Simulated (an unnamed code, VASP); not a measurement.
**GaAs in two plane-wave programs**

Aim: how closely do two programs agree when they are given the same cell, functional and k mesh? The structure shown is the end of the unnamed-code relaxation below.

Main program and level: unnamed code; plane waves, with VASP 6.6.1 beside it; PBE.

### Step 1. The starting structure

It takes space group I-4m2 (No. 119, tetragonal). The conventional cell has a = 4.101 Å, b = 4.101 Å, c = 5.574 Å, α = 90.00°, β = 90.00°, γ = 90.00°. Nearest to Ga lie 4 As at 2.48 Å. Nearest to As lie 4 Ga at 2.48 Å. Farther neighbours are not listed.

### Step 2. The unnamed code: relaxation, PBE

The unnamed code runs on its PAW soft_1 files.

This run makes the geometry at which the two programs are then compared.

input.yaml

```yaml
crystal:
  lattice:
    - [0.0, 2.8906013255, 2.786758765]
    - [2.8906013255, 0.0, 2.786758765]
    - [2.8906013255, 2.8906013255, 0.0]
  atoms:
    - { symbol: Ga, position: [0.0, 0.0, 0.0] }
    - { symbol: As, position: [0.75, 0.75, 0.75] }
  conventional_axes: [[-1, 1, 1], [1, -1, 1], [1, 1, -1]]
kpoints:
  mp_grid: { grid: [12, 12, 12] }
hamiltonian:
  xc: pbe
  pseudopotentials: { kind: paw, paw: { folder: soft_1 } }
scf:
  occupations: { method: gaussian, width: 0.02 }
output:
  forces: true
  stress: true
  eigenvalues: true
relax:
  adjacent_minimum: "off"
  f_tol: 0.001
  max_steps: 60
  cell: { stress_tol: 0.01, fix: [c, angles] }
```

Launch:

```sh
$ dft run input.yaml --threads 4 --pin off --max-ram 10240MiB --backend cpu --events-out ev --progress --plain --runs-dir out
```

Numbers of over 12 decimals in the logs are rounded to 6 here.

What it wrote:

```text
Engine: dft, aarch64-unknown-linux-gnu
Pseudopotentials: kind: paw
Pseudopotential: Ga, paw, valence charge 13, recommended cutoff 420 eV (normal), soft_1/Ga.paw
Pseudopotential: As, paw, valence charge 15, recommended cutoff 420 eV (normal), soft_1/As.paw
Functional definition: PBE
  parameter kappa = 0.804
  parameter beta = 0.066725
  exchange = pbe_x(kappa = kappa, mu = beta*pi^2/3)
  correlation = pbe_c(beta = beta)
Crystal: 2 atoms, lattice volume = 46.570 Å³
Basis set: ecut = 420 eV, 925 PW (Γ), exchange–correlation on 54×54×60 points (8 copies of the dense FFT grid, shifted against one another)
Bands: 18, of which v1, the nominal top of the filled ones, is band 14 counted from 1 (13 counted from 0)
Symmetry: 8 space group operations
Space group: I-4m2 (ITA 119), of the structure as read, at distance tolerance 3.6e-5 Å
k-points: 163 of 1728 (time reversal used)
Non-local potential: Ga, projectors of the file, l = 0: 2, l = 1: 2, l = 2: 3, l = 3: 1
Non-local potential: As, projectors of the file, l = 0: 2, l = 1: 2, l = 2: 3, l = 3: 1
PAW form: soft (Blöchl's): semilocal exchange-correlation on the pseudo side does not see the compensation charge
PAW one-centre angular grid: Ga, 590 points (default); XC on 64 Gauss nodes
PAW one-centre angular grid: As, 590 points (default); XC on 64 Gauss nodes
Initial density: superposition of atomic densities (chi_scale 0.1, normalization cell, long waves kept (reshape's long-wave potential 0.00 eV rms))
Initial wavefunctions: pseudopotential atomic-orbital guess
Functional: x = pbe(κ = 0.804, μ = 0.219515), c = pbe(β = 0.066725)
SCF iter   1: F=—  HF=-8639.945947 eV  |F-HF|=—  |Δ(HF+E_count)|=         —  Δρ=4.26e-2  dr2=4.67e-1  ethr=3.10e-3  ⟨swp⟩=6.0  Hψ=13967  notcnv=0
preconditioner: auto → none  [insulator: Δε(μ)=0.151 eV  Ē_g=15.585 eV  σ=0.020 eV  W_gap=1.00  n_scr=14 (ndim 8)  ℏωp=23.1 eV  f_vac=0.003  D(μ)=0.00/eV (n_scr^D=0)  ε∞_Penn≈3.2]
SCF iter   2: F=—  HF=-8639.876470 eV  |F-HF|=—  |Δ(HF+E_count)|=   6.95e-2  Δρ=1.82e-2  dr2=8.65e-2  ethr=1.67e-3  ⟨swp⟩=2.0  Hψ=4890  notcnv=0
SCF iter   3: F=—  HF=-8639.871415 eV  |F-HF|=—  |Δ(HF+E_count)|=   5.06e-3  Δρ=6.10e-3  dr2=1.06e-2  ethr=3.09e-4  ⟨swp⟩=2.0  Hψ=5057  notcnv=0
SCF iter   4: F=—  HF=-8639.862787 eV  |F-HF|=—  |Δ(HF+E_count)|=   8.63e-3  Δρ=8.91e-4  dr2=1.26e-4  ethr=3.78e-5  ⟨swp⟩=2.9  Hψ=5351  notcnv=0
SCF iter   5: F=—  HF=-8639.862873 eV  |F-HF|=—  |Δ(HF+E_count)|=   8.54e-5  Δρ=2.40e-4  dr2=1.99e-5  ethr=4.48e-7  ⟨swp⟩=2.0  Hψ=5216  notcnv=0
SCF iter   6: F=—  HF=-8639.862874 eV  |F-HF|=—  |Δ(HF+E_count)|=   1.81e-6  Δρ=7.08e-5  dr2=1.30e-6  ethr=7.12e-8  ⟨swp⟩=2.0  Hψ=5216  notcnv=0
SCF iter   7: F=-8639.862874 eV  HF=-8639.862874 eV  |F-HF|=2.68e-8  |Δ(HF+E_count)|=   6.90e-8  Δρ=1.03e-5  dr2=3.63e-8  ethr=3.57e-10  ⟨swp⟩=3.1  Hψ=13655  notcnv=0
SCF 1 converged in 7 iterations: F = -8639.862874 eV  dr2 = 3.63e-8
  greatest PAW one-centre occupation: 0.999 electrons in one spin orbital (limit 2), on the As atom at site 1 (counted from 0), in its partial waves of l = 2
relax step   1: F+E_penalty+E_count = -8639.86287443 eV  Δ(F+E_penalty+E_count) = +0.000e0 eV  max|allowed force component| = 6.072e-18 eV/Å  Δτ_max = 0.0000 Å  P = +1.141 GPa  Ω = 46.570 Å³  fix = [c, alpha, beta, gamma]  reactions: c +2.463 GPa  (7 SCF iters, dr2 threshold 1.00e-7 eV, accepted)
[...]
relax step   2: F+E_penalty+E_count = -8639.86325895 eV  Δ(F+E_penalty+E_count) = -3.845e-4 eV  max|allowed force component| = 7.345e-18 eV/Å  Δτ_max = 0.0000 Å  P = +0.791 GPa  Ω = 46.817 Å³  energy of the carried Pulay correction = -5.022e-5 eV  fix = [c, alpha, beta, gamma]  reactions: c +2.201 GPa  (4 SCF iters, dr2 threshold 2.00e-7 eV, accepted)
[...]
relax step   3: F+E_penalty+E_count = -8639.86326294 eV  Δ(F+E_penalty+E_count) = -3.986e-6 eV  max|allowed force component| = 3.903e-18 eV/Å  Δτ_max = 0.0000 Å  P = +0.716 GPa  Ω = 46.872 Å³  energy of the carried Pulay correction = -6.130e-5 eV  fix = [c, alpha, beta, gamma]  reactions: c +2.144 GPa  (4 SCF iters, dr2 threshold 1.87e-8 eV, accepted)
[...]
relax step   4: F+E_penalty+E_count = -8639.86332541 eV  Δ(F+E_penalty+E_count) = -6.247e-5 eV  max|allowed force component| = 3.469e-18 eV/Å  Δτ_max = 0.0000 Å  P = +0.716 GPa  Ω = 46.872 Å³  fix = [c, alpha, beta, gamma]  reactions: c +2.144 GPa  stress off target by 1.62e-3 GPa on what of the cell is left free  SCF on the basis re-selected at this cell (its energy is not comparable with the rows above)  (6 SCF iters)
basis re-selected at this cell: Δ(F+E_penalty+E_count) = -6.247e-5 eV, ΔP = +0.000 GPa vs the last step (what re-selecting the basis moved, of the pressure what is left beyond the Pulay correction that the steps carried, after the strain that the cell walked since its last selection, with what the two solves' SCF thresholds leave and, on support functions, any second-order correction that the steps lacked; it is no m [...]
SCF converged after 6 iterations
Free energy (F): -8639.863325 eV
Harris-Foulkes:  -8639.863325 eV  (|F-HF|=5.46e-12)
Internal energy: -8639.863325 eV  (E = F + TS)
E sigma→0 (E₀):  -8639.863325 eV
Entropy (-TS):   -0.000000 eV (-0.000 meV/atom)
Fermi energy:    7.629604 eV
--- Per-component energies (eV) ---
  E_band       = -330.809625
  E_kinetic    = 208.913638
  E_local      = -3710.299997  (includes V_loc(G=0)·N_el)
  E_nonlocal   = -486.435033
  E_hartree    = 2152.641960
  E_xc         = -133.497984
  E_vxc        = -129.410256  (∫ρ·V_xc dr)
  E_paw        = -4004.704107  (= ΣΔE_a)
  E_vpaw       = -518.861670  (= ΣTr[D̂ρ^β])
  E_aug_tail   = -0.000225  (compensation charges beyond the density's cutoff)
  E_ewald      = -2666.481577
  E_smearing   = -0.000000  (= −TS)
  E_closure    = -0.000000  (closes the sum)
  Σ components = -8639.863325   (vs F -8639.863325, Δ=0.00e0)
--- Forces (eV/Å), atoms counted from 1 ---
  atom   1  Ga     0.00000000     0.00000000     0.00000000
  atom   2  As     0.00000000     0.00000000     0.00000000
  max |Σ_I F_I| component: 1.39e-17 eV/Å
--- Stress (GPa, compression-positive) ---
        0.001625      -0.000000       0.000000
       -0.000000       0.001625       0.000000
        0.000000       0.000000       2.143942
  P = ⅓ Tr σ = 0.7157 GPa (7.157 kbar)
--- Band table (eV; the first three rows and the last of 163) ---
  k-point 0: bands = [... 10 lower, -5.0225, 7.3731, 7.3731, 7.5809, 7.6783, 11.1119, 11.2188, 11.2188]
  k-point 1: bands = [... 10 lower, -4.9450, 6.1742, 7.2594, 7.4148, 8.6063, 11.2156, 11.3754, 11.4042]
  k-point 2: bands = [... 10 lower, -4.7193, 4.7409, 6.9899, 7.1798, 8.9234, 11.6310, 11.7155, 12.0731]
  k-point 162: bands = [... 10 lower, -2.5934, 0.9583, 4.7312, 4.7312, 8.8348, 8.8851, 17.3382, 17.3382]
--- Relaxed structure (3 steps of the walk, 3 accepted, 1 SCFs on fresh bases) ---
  F+E_penalty+E_count = -8639.86332541 eV   max|allowed force component| = 3.469e-18 eV/Å   (the final SCF, on the basis selected at the relaxed cell)
  cell:  # Å, volume = 46.8719 Å³
    - [0, 2.899956, 2.786758765]
    - [2.899956, 0, 2.786758765]
    - [2.899956, 2.899956, 0]
  atoms:
    - { symbol: Ga, position: [0, 0, 0] }
    - { symbol: As, position: [0.750000, 0.750000, 0.750000] }
```

Run time: 13 s. Hardware: 4 threads of Arm Neoverse V2, shared host; peak memory 0.5 GiB.

### Step 3. VASP: single point, PBE

The same cell, functional, mesh and smearing now go to VASP, with its own data sets.

Lines of VASP's logs that name or quote its potential files are left out.

INCAR

```
SYSTEM = GaAs
PREC = Accurate
ENCUT = 500
EDIFF = 1E-06
NELM = 120
ISMEAR = 0
SIGMA = 0.02
LREAL = .FALSE.
ALGO = Normal
GGA = PE
NBANDS = 15
LORBIT = 11
LWAVE = .FALSE.
LCHARG = .FALSE.
ISIF = 2
LASPH = .TRUE.
GGA_COMPAT = .FALSE.
KPAR = 2
```

POSCAR

```
GaAs
1.0
    0.0000000000      2.8999563747      2.7867587650
    2.8999563747      0.0000000000      2.7867587650
    2.8999563747      2.8999563747      0.0000000000
Ga As
1 1
Direct
    0.0000000000      0.0000000000      0.0000000000
    0.7500000000      0.7500000000      0.7500000000
```

KPOINTS

```
Automatic mesh
0
Gamma
12 12 12
0 0 0
```

PAW data sets: Ga_d and As (PBE family, release 64).

Launch:

```sh
$ mpirun -np 2 vasp_std
```

What it wrote:

```text
[banner, memory and clock lines left out]
running    2 mpi-ranks, on    1 nodes
 distrk:  each k-point on    1 cores,    2 groups
 distr:  one band on    1 cores,    1 groups

 POSCAR found type information on POSCAR GaAs
 POSCAR found :  2 types and       2 ions
 LDA part: xc-table for (Slater+PW92), standard interpolation
 POSCAR, INCAR and KPOINTS ok, starting setup
 FFT: planning ... GRIDC
 FFT: planning ... GRID_SOFT
 FFT: planning ... GRID
 WAVECAR not read
 entering main loop
       N       E                     dE             d eps       ncg     rms          rms(c)
DAV:   1     0.815666467678E+02    0.81567E+02   -0.88198E+03  4978   0.158E+03
DAV:   2    -0.194598622200E+01   -0.83513E+02   -0.79992E+02  5534   0.311E+02
DAV:   3    -0.831743258431E+01   -0.63714E+01   -0.63496E+01  6017   0.684E+01
DAV:   4    -0.841674672871E+01   -0.99314E-01   -0.99294E-01  5874   0.958E+00
DAV:   5    -0.841823884502E+01   -0.14921E-02   -0.14921E-02  6292   0.105E+00    0.279E+00
DAV:   6    -0.828203517633E+01    0.13620E+00   -0.22425E-01  7542   0.811E+00    0.168E+00
DAV:   7    -0.826451995625E+01    0.17515E-01   -0.60645E-02  6209   0.181E+00    0.557E-01
DAV:   8    -0.826534951609E+01   -0.82956E-03   -0.98599E-03  6059   0.118E+00    0.963E-02
DAV:   9    -0.826574618488E+01   -0.39667E-03   -0.95959E-04  5877   0.391E-01    0.529E-02
DAV:  10    -0.826580978058E+01   -0.63596E-04   -0.68980E-05  6460   0.822E-02    0.286E-02
DAV:  11    -0.826586191847E+01   -0.52138E-04   -0.76489E-05  5611   0.665E-02    0.359E-03
DAV:  12    -0.826586227109E+01   -0.35261E-06   -0.11396E-06  4983   0.153E-02
   1 F= -.82658623E+01 E0= -.82658623E+01  d E =-.332631E-07
```

OUTCAR, selected parts (step 3):

```text
ion  position               nearest neighbor table
   1  0.000  0.000  0.000-   2 2.48   2 2.48   2 2.48   2 2.48
   2  0.750  0.750  0.750-   1 2.48   1 2.48   1 2.48   1 2.48

  LATTYP: Found a body centered tetragonal cell.
 ALAT       =     4.1011576354
 C/A-ratio  =     1.3590108027

 Subroutine GETGRP returns: Found  8 space group operations
 (whereof  8 operations were pure point group operations)

The static configuration has the point symmetry D_2d.

 Found    163 irreducible k-points:

   k-points           NKPTS =    163   k-points in BZ     NKDIM =    163   number of bands    NBANDS=     15

   dimension x,y,z NGX =    30 NGY =   30 NGZ =   30
   dimension x,y,z NGXF=    60 NGYF=   60 NGZF=   60

   ENCUT  =  500.0 eV  36.75 Ry    6.06 a.u.   7.33  7.33  7.48*2*pi/ulx,y,z

   NELECT =      18.0000    total number of electrons

 k-points in reciprocal lattice and weights: Automatic mesh
   0.00000000  0.00000000  0.00000000       0.001
   0.08333333  0.00000000  0.00000000       0.005
   0.16666667  0.00000000  0.00000000       0.005
   0.25000000  0.00000000  0.00000000       0.005
   0.33333333  0.00000000  0.00000000       0.005
   0.41666667  0.00000000  0.00000000       0.005
   0.50000000  0.00000000  0.00000000       0.002
   0.08333333  0.08333333  0.00000000       0.001
   0.16666667  0.08333333  0.00000000       0.005
[...]
-0.33333333  0.16666667  0.50000000       0.002
  -0.25000000  0.25000000  0.50000000       0.001

 average (electrostatic) potential at core
       1 -66.6850       2 -50.6381

 E-fermi :   3.7790

 k-point     1 :       0.0000    0.0000    0.0000
  band No.  band energies     occupation
    ...
      5     -11.0784      2.00000
      6      -8.8722      2.00000
      7       3.5223      2.00000
      8       3.5223      2.00000
      9       3.7301      1.99945
     10       3.8279      0.00055
     11       7.2500      0.00000
     12       7.3576      0.00000
     13       7.3576      0.00000
     14      11.0692      0.00000
    ...

 k-point     2 :       0.0833    0.0000    0.0000
  band No.  band energies     occupation
    ...
      5     -11.0784      2.00000
      6      -8.7947      2.00000
      7       2.3223      2.00000
      8       3.4084      2.00000
      9       3.5638      2.00000
     10       4.7555      0.00000
     11       7.3549      0.00000
     12       7.5145      0.00000
     13       7.5439      0.00000
     14      11.5223      0.00000
    ...

 k-point     3 :       0.1667    0.0000    0.0000
  band No.  band energies     occupation
    ...
      5     -11.0781      2.00000
      6      -8.5691      2.00000
      7       0.8874      2.00000
      8       3.1384      2.00000
      9       3.3284      2.00000
     10       5.0700      0.00000
     11       7.7705      0.00000
     12       7.8548      0.00000
     13       8.2166      0.00000
     14      12.3469      0.00000
    ...

  Total        0.0412026      0.0412026      0.6664560      0.0000000      0.0000000      0.0000000
  in kB        1.4083895      1.4083895     22.7808428      0.0000000      0.0000000      0.0000000
  external PRESSURE =       8.5325406 kB  Pullay stress =       0.0000000 kB

  energy-cutoff  :      500.00
  volume of cell :       46.87
      direct lattice vectors                 reciprocal lattice vectors
     0.000000000  2.899956375  2.786758765    -0.172416387  0.172416387  0.179419908
     2.899956375  0.000000000  2.786758765     0.172416387 -0.172416387  0.179419908
     2.899956375  2.899956375  0.000000000     0.172416387  0.172416387 -0.179419908

 POSITION                                       TOTAL-FORCE (eV/Angst)
 -----------------------------------------------------------------------------------
      0.00000      0.00000      0.00000         0.000000      0.000000      0.000000
      4.34993      4.34993      4.18014        -0.000000     -0.000000     -0.000000
 -----------------------------------------------------------------------------------
    total drift:                                0.000000      0.000000     -0.000000

  FREE ENERGIE OF THE ION-ELECTRON SYSTEM (eV)
  ---------------------------------------------------
  free  energy   TOTEN  =        -8.2658622711 eV

  energy  without entropy=       -8.2658622378  energy(sigma->0) =       -8.26586225

 total charge
# of ion       s       p       d       tot
------------------------------------------
    1        0.883   0.764   9.988  11.635
    2        1.213   1.570   0.029   2.813
--------------------------------------------------
tot          2.097   2.335  10.016  14.447

[... 3 further parts left out ...]
```

The run ends at a pressure of 0.85 GPa.

### Step 4. Comparison

Known differences besides the potentials themselves: the data sets hold 28 valence electrons in the unnamed code (on its PAW soft_1 files) and 18 in VASP; the cutoff is 420 eV in the unnamed code and 500 eV in VASP; the unnamed code's pressure holds a Pulay correction, VASP's none. Total energies have different zeros and are not compared.

The two programs side by side:

```csv
quantity,unnamed code,VASP,difference
pressure (GPa),0.72,0.85,-0.14
gap on the k mesh (eV),0.097,0.098,0.000
```

A gap on the mesh is an upper bound, since the band edges may lie between its points.

### Step 5. Outcome

```yaml
difference_in_gap_on_the_k_mesh_single_point_pbe: -3.4e-4 eV
```

**Reading.** The difference in gap on the k mesh is -3.4e-4 eV (single point, PBE), within the 0.08 eV picked in this series as the mark of a large difference. The data sets hold unlike numbers of valence electrons (28 in the unnamed code and 18 in VASP), so part of the differences may come from the potentials. Such differences can come from data sets, numerical settings and the points named under the comparisons, not from the functional's error against experiment.

[Lines on the potential files, build, host, timing and source positions are cut from VASP's logs without a mark.]

[Logs are printed without paths, hosts, clocks, repeated set-up lines and the standing remarks that a program may print on its own settings, such as how far it seeks lower states.]

[Hosts, paths, dates, database ids (printed as entryN), source tags and the programs' standing remarks are cut or masked in the printed files.]

[VASP runs that did not converge can be left out without a line of their own.]
